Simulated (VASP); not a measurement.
# ScF3 (P4mm) in VASP: a series of runs, part 2 of 2

VASP 6.6.1. Earlier steps stand in the parts before.

## Step 4: Single point, r2SCAN (all Sc atoms moved -0.150 Å, as atom 1 along Cartesian [1 0 0])

Contents of POSCAR:

```
ScF3
1.0
    4.0124500000      0.0000000000      0.0000000000
    0.0000000000      4.0124500000      0.0000000000
    0.0000000000      0.0000000000      4.0124500000
Sc F
1 3
Direct
   -0.0373836434      0.0000000000      0.0000000000
    0.5000000000      0.0000000000      0.0000000000
    0.0000000000      0.5000000000      0.0000000000
    0.0000000000      0.0000000000      0.5000000000
```

Contents of INCAR.step1:

```
SYSTEM = ScF3
PREC = Accurate ; ENCUT = 520
ISMEAR = 0 ; SIGMA = 0.05
LREAL = .False. ; LASPH = .True.
NELM = 100 ; NBANDS = 24
GGA = PE ; ALGO = Normal
EDIFF = 1E-4 ; LWAVE = .True.
LCHARG = .False.
```

Contents of INCAR.step2:

```
SYSTEM = ScF3
PREC = Accurate ; ENCUT = 520
EDIFF = 1E-6 ; ISMEAR = 0
SIGMA = 0.05 ; LREAL = .False.
LASPH = .True. ; NELM = 100
ALGO = Normal ; ISIF = 2
LWAVE = .False. ; LCHARG = .False.
METAGGA = R2SCAN ; LMIXTAU = .True.
NBANDS = 24 ; ISTART = 1
```

Contents of KPOINTS:

```
Automatic mesh
0
Gamma
  6 6 6
  0 0 0
```

Potentials or basis: VASP PAW PBE potentials, release 64 (Sc_sv, F).

Launch:

```console
> cat potpaw_PBE.64/Sc_sv/POTCAR potpaw_PBE.64/F/POTCAR > POTCAR
> cp INCAR.step1 INCAR
> mpirun -np 1 vasp_std > vasp.out
> cp INCAR.step2 INCAR
> mpirun -np 1 vasp_std > vasp.out
```

OUTCAR:

```text
SYSTEM = ScF3
   PREC = Accurate
   ENCUT = 520
   EDIFF = 1E-6
   ISMEAR = 0
   LREAL = .False.
   LASPH = .True.
   NELM = 100
   ISIF = 2
   METAGGA = R2SCAN
   ISTART = 1

 ion  position               nearest neighbor table
   1  0.963  0.000  0.000-   2 1.86   3 2.01   4 2.01   4 2.01   3 2.01   2 2.16
   2  0.500  0.000  0.000-   1 1.86   1 2.16
   3  0.000  0.500  0.000-   1 2.01   1 2.01
   4  0.000  0.000  0.500-   1 2.01   1 2.01

  LATTYP: Found a simple cubic cell.
 ALAT       =     4.0124500000

  Lattice vectors:

 A1 = (   4.0124500000,   0.0000000000,   0.0000000000)
 A2 = (   0.0000000000,   4.0124500000,   0.0000000000)
 A3 = (   0.0000000000,   0.0000000000,   4.0124500000)

Analysis of symmetry for initial positions (statically):
=====================================================================
 Subroutine PRICEL returns:
 Original cell was already a primitive cell.

 Routine SETGRP: Setting up the symmetry group for a
 simple cubic supercell.

 Subroutine GETGRP returns: Found  8 space group operations
 (whereof  8 operations were pure point group operations)
 out of a pool of 48 trial point group operations.
[... 167 lines left out ...]

 E-fermi :  -3.7970     XC(G=0):  -8.6510

 val. band max:       -4.0103491243   @ k =   0.5000   0.5000   0.5000
 cond. band min:       3.1118761241   @ k =   0.0000   0.0000   0.0000
 fundamental gap:      7.1222252484
 Fermi energy:        -3.7970375553

 k-point     1 :       0.0000    0.0000    0.0000
  band No.  band energies     occupation
      1     -51.5005      2.00000
      2     -29.4426      2.00000
      3     -29.1879      2.00000
      4     -29.1879      2.00000
      5     -25.2493      2.00000
      6     -24.9480      2.00000
[... 637 lines left out ...]
     23      10.0773      0.00000
     24      12.4296      0.00000

 [... further k-points ...]

------------------------ aborting loop because EDIFF is reached ----------------------------------------

  FORCE on cell =-STRESS in cart. coord.  units (eV):
  Direction    XX          YY          ZZ          XY          YZ          ZX
  --------------------------------------------------------------------------------------
  -------------------------------------------------------------------------------------
  Total        2.9223473      0.7092361      0.7092361      0.0000000     -0.0000000      0.0000000
  in kB       72.4792198     17.5902693     17.5902693      0.0000000     -0.0000000      0.0000000
  external PRESSURE =      35.8865862 kB  Pullay stress =       0.0000000 kB

 VOLUME and BASIS-vectors are now :
 -----------------------------------------------------------------------------
  energy-cutoff  :      520.00
  volume of cell :       64.60
      direct lattice vectors                 reciprocal lattice vectors
     4.012450000  0.000000000  0.000000000     0.249224289  0.000000000  0.000000000
     0.000000000  4.012450000  0.000000000     0.000000000  0.249224289  0.000000000
     0.000000000  0.000000000  4.012450000     0.000000000  0.000000000  0.249224289

 POSITION                                       TOTAL-FORCE (eV/Angst)
 -----------------------------------------------------------------------------------
      3.86245      0.00000      0.00000         2.020560     -0.000000     -0.000000
      2.00623      0.00000      0.00000        -1.956678     -0.000000      0.000000
      0.00000      2.00623      0.00000        -0.031941      0.000000      0.000000
      0.00000      0.00000      2.00623        -0.031941     -0.000000      0.000000
 -----------------------------------------------------------------------------------
    total drift:                               -0.012104      0.000000     -0.000001

  FREE ENERGIE OF THE ION-ELECTRON SYSTEM (eV)
  ---------------------------------------------------
  free  energy   TOTEN  =       -37.4800526720 eV

  energy  without entropy=      -37.4800526720  energy(sigma->0) =      -37.48005267
```

Run time: 3 min. Hardware: 1 thread of Intel Xeon Platinum 8488C (Sapphire Rapids), shared host; peak memory 0.2 GiB.

What came out:

- Free energy: -37.4801 eV
- Pressure: 3.6 GPa
- Largest force: 2.021 eV/Å
- Band gap on the k mesh: 7.12 eV (least direct gap 7.67 eV)

Forces in eV/Å, atoms in the order of the input:
```
Sc   2.021  0.000  0.000
F   -1.957  0.000  0.000
F   -0.032  0.000  0.000
F   -0.032  0.000  0.000
```

Stress tensor (GPa, compression positive):
```
7.25 0.00 0.00
0.00 1.76 0.00
0.00 0.00 1.76
```

Levels at points of the mesh, in eV from the valence-band top:
| k point | band 14 | band 15 | band 16 | band 17 | band 18 | band 19 |
| --- | --- | --- | --- | --- | --- | --- |
| (0.00, 0.00, 0.00) | -0.62 | -0.54 | -0.54 | 7.12 | 7.28 | 7.28 |
| (0.50, 0.00, 0.00) | -0.73 | -0.53 | -0.53 | 7.16 | 8.11 | 8.11 |
| (0.00, 0.50, 0.00) | -0.81 | -0.79 | -0.64 | 7.31 | 7.97 | 8.00 |
| (0.50, 0.50, 0.00) | -0.95 | -0.93 | -0.14 | 8.00 | 8.14 | 8.65 |
| (0.00, 0.50, 0.50) | -1.02 | -1.02 | 0.00 | 8.03 | 8.03 | 8.60 |
| (0.50, 0.50, 0.50) | -0.14 | -0.14 | 0.00 | 8.64 | 8.70 | 8.70 |

Caveat: the cell differs from its parent crystal (all Sc atoms moved -0.150 Å, as atom 1 along Cartesian [1 0 0]); the cell stands under pressure; the PAW data sets were made with another functional, which shifts forces and pressure a little. A k mesh can miss the band edges.

## Step 5: Single point, r2SCAN (all Sc atoms moved +0.263 Å, as atom 1 along Cartesian [1 0 0])

POSCAR, as its differences from that of step 4:

```diff
@@ -8,3 +8,3 @@
 Direct
-   -0.0373836434      0.0000000000      0.0000000000
+    0.0654213760      0.0000000000      0.0000000000
     0.5000000000      0.0000000000      0.0000000000
```

Contents of INCAR.step1:

```
PREC = Accurate
ENCUT = 520
ISMEAR = 0
SIGMA = 0.05
LREAL = False
LASPH = True
NELM = 100
NBANDS = 24
GGA = PE
ALGO = Normal
EDIFF = 1E-4
LWAVE = True
LCHARG = False
```

Contents of INCAR.step2:

```
PREC = Accurate
ENCUT = 520
EDIFF = 1E-6
ISMEAR = 0
SIGMA = 0.05
LREAL = False
LASPH = True
NELM = 100
ALGO = Normal
ISIF = 2
LWAVE = False
LCHARG = False
METAGGA = R2SCAN
LMIXTAU = True
NBANDS = 24
ISTART = 1
```

Contents of KPOINTS:

```
Automatic mesh
0
Gamma
  6 6 6
```

Launch:

```console
> cat potpaw_PBE.64/Sc_sv/POTCAR potpaw_PBE.64/F/POTCAR > POTCAR
> cp INCAR.step1 INCAR
> mpirun -np 1 vasp_std > vasp.out
> cp INCAR.step2 INCAR
> mpirun -np 1 vasp_std > vasp.out
```

It took 3 min on 1 thread of Intel Xeon Platinum 8488C (Sapphire Rapids), shared host; peak memory 0.2 GiB.

It converged, with:

| Property | Result |
| --- | --- |
| Free energy | -37.1098 eV |
| Pressure | 6.7 GPa |
| Largest force | 4.845 eV/Å |
| Band gap on the k mesh | 7.18 eV (least direct gap 7.72 eV) |

Forces in eV/Å, atoms in the order of the input:
```
Sc  -4.845  0.000  0.000
F    4.620  0.000  0.000
F    0.113  0.000  0.000
F    0.113  0.000  0.000
```

Stress tensor (GPa, compression positive):
```
18.29  0.00  0.00
 0.00  0.87  0.00
 0.00  0.00  0.87
```

Levels at points of the mesh, in eV from the valence-band top:
```
           k point  band 14  band 15  band 16  band 17  band 18  band 19
(0.00, 0.00, 0.00)    -0.68    -0.54    -0.54     7.18     7.63     7.63
(0.50, 0.00, 0.00)    -0.80    -0.53    -0.53     7.22     8.40     8.40
(0.00, 0.50, 0.00)    -1.09    -0.87    -0.81     7.66     7.97     8.10
(0.50, 0.50, 0.00)    -0.99    -0.94    -0.37     8.00     8.43     8.71
(0.00, 0.50, 0.50)    -1.02    -1.02    -0.01     8.12     8.12     8.54
(0.50, 0.50, 0.50)    -0.36    -0.36     0.00     8.55     8.75     8.75
```

Caveat: the cell differs from its parent crystal (all Sc atoms moved +0.263 Å, as atom 1 along Cartesian [1 0 0]); the cell stands under pressure; the PAW data sets were made with another functional, which shifts forces and pressure a little.

## Step 6: Single point, r2SCAN (all Sc atoms moved +0.188 Å, as atom 1 along Cartesian [1 0 0])

POSCAR, as its differences from that of step 5:

```diff
@@ -8,3 +8,3 @@
 Direct
-    0.0654213760      0.0000000000      0.0000000000
+    0.0467295543      0.0000000000      0.0000000000
     0.5000000000      0.0000000000      0.0000000000
```

Contents of INCAR.step1:

```
SYSTEM = ScF3
PREC = Accurate ; ENCUT = 520
ISMEAR = 0 ; SIGMA = 0.05
LREAL = .False. ; LASPH = .True.
NELM = 80 ; NBANDS = 24
GGA = PE ; ALGO = Normal
EDIFF = 1E-4 ; LWAVE = .True.
LCHARG = .False.
```

Contents of INCAR.step2:

```
SYSTEM = ScF3
PREC = Accurate ; ENCUT = 520
EDIFF = 1E-6 ; ISMEAR = 0
SIGMA = 0.05 ; LREAL = .False.
LASPH = .True. ; NELM = 80
ALGO = Normal ; ISIF = 2
LWAVE = .False. ; LCHARG = .False.
METAGGA = R2SCAN ; LMIXTAU = .True.
NBANDS = 24 ; ISTART = 1
```

Contents of KPOINTS:

```
Automatic mesh
0
Gamma
  6 6 6
  0 0 0
```

Potentials or basis: VASP PAW PBE potentials, release 64 (Sc_sv, F).

Launch:

```console
> cat potpaw_PBE.64/Sc_sv/POTCAR potpaw_PBE.64/F/POTCAR > POTCAR
> cp INCAR.step1 INCAR
> mpirun -np 1 vasp_std > vasp.out
> cp INCAR.step2 INCAR
> mpirun -np 1 vasp_std > vasp.out
```

Run time: 3.6 min. Hardware: 1 thread of Intel Xeon Platinum 8488C (Sapphire Rapids), shared host; peak memory 0.2 GiB.

The run converged. Its results:

| Property | Result |
| --- | --- |
| Free energy | -37.3906 eV |
| Pressure | 4.4 GPa |
| Largest force | 2.779 eV/Å |
| Band gap on the k mesh | 7.14 eV (least direct gap 7.68 eV) |

Forces on the atoms (eV/Å):
```
Sc  -2.779  0.000  0.000
F    2.672  0.000  0.000
F    0.053  0.000  0.000
F    0.053  0.000  0.000
```

Stress tensor (GPa, compression positive):
```
10.15  0.00  0.00
 0.00  1.50  0.00
 0.00  0.00  1.50
```

Levels at points of the mesh, in eV from the valence-band top:
| k point | band 12 | band 13 | band 14 | band 15 | band 16 | band 17 | band 18 | band 19 | band 20 | band 21 |
| --- | --- | --- | --- | --- | --- | --- | --- | --- | --- | --- |
| (0.00, 0.00, 0.00) | -1.00 | -0.76 | -0.63 | -0.54 | -0.54 | 7.14 | 7.38 | 7.38 | 8.44 | 8.78 |
| (0.50, 0.00, 0.00) | -1.33 | -1.21 | -0.75 | -0.53 | -0.53 | 7.18 | 8.19 | 8.19 | 8.81 | 10.08 |
| (0.00, 0.50, 0.00) | -1.11 | -1.10 | -0.96 | -0.82 | -0.69 | 7.41 | 7.97 | 8.03 | 8.95 | 9.95 |
| (0.50, 0.50, 0.00) | -1.17 | -1.09 | -0.96 | -0.94 | -0.21 | 8.00 | 8.22 | 8.67 | 9.50 | 11.47 |
| (0.00, 0.50, 0.50) | -1.42 | -1.42 | -1.02 | -1.02 | 0.00 | 8.06 | 8.06 | 8.59 | 9.42 | 11.39 |
| (0.50, 0.50, 0.50) | -2.41 | -2.20 | -0.20 | -0.20 | 0.00 | 8.61 | 8.71 | 8.71 | 11.39 | 11.50 |

Caveat: the cell differs from its parent crystal (all Sc atoms moved +0.188 Å, as atom 1 along Cartesian [1 0 0]); the cell stands under pressure; the PAW data sets were made with another functional, which shifts forces and pressure a little. A k mesh can miss the band edges.

## Step 7: Summary

```csv
cell,gap on the mesh (eV),pressure (GPa),largest force (eV/Å)
"as given, atomic positions A",7.20,8.2,6.24
"as given, atomic positions B",7.16,5.4,3.71
"as given, atomic positions C",7.12,3.6,2.02
"as given, atomic positions D",7.18,6.7,4.84
"as given, atomic positions E",7.14,4.4,2.78
```

Alike in all rows: task single point; level r2SCAN; potentials or basis VASP PAW PBE potentials, release 64 (Sc_sv, F); no spin polarisation; k mesh 6 × 6 × 6; cutoff (eV) 520; smearing gaussian 0.05 eV.

Caveats: the cell stands under pressure; the PAW data sets were made with another functional, which shifts forces and pressure a little.

Total energies depend on the potentials used, so only differences within one code and one set of settings carry meaning.
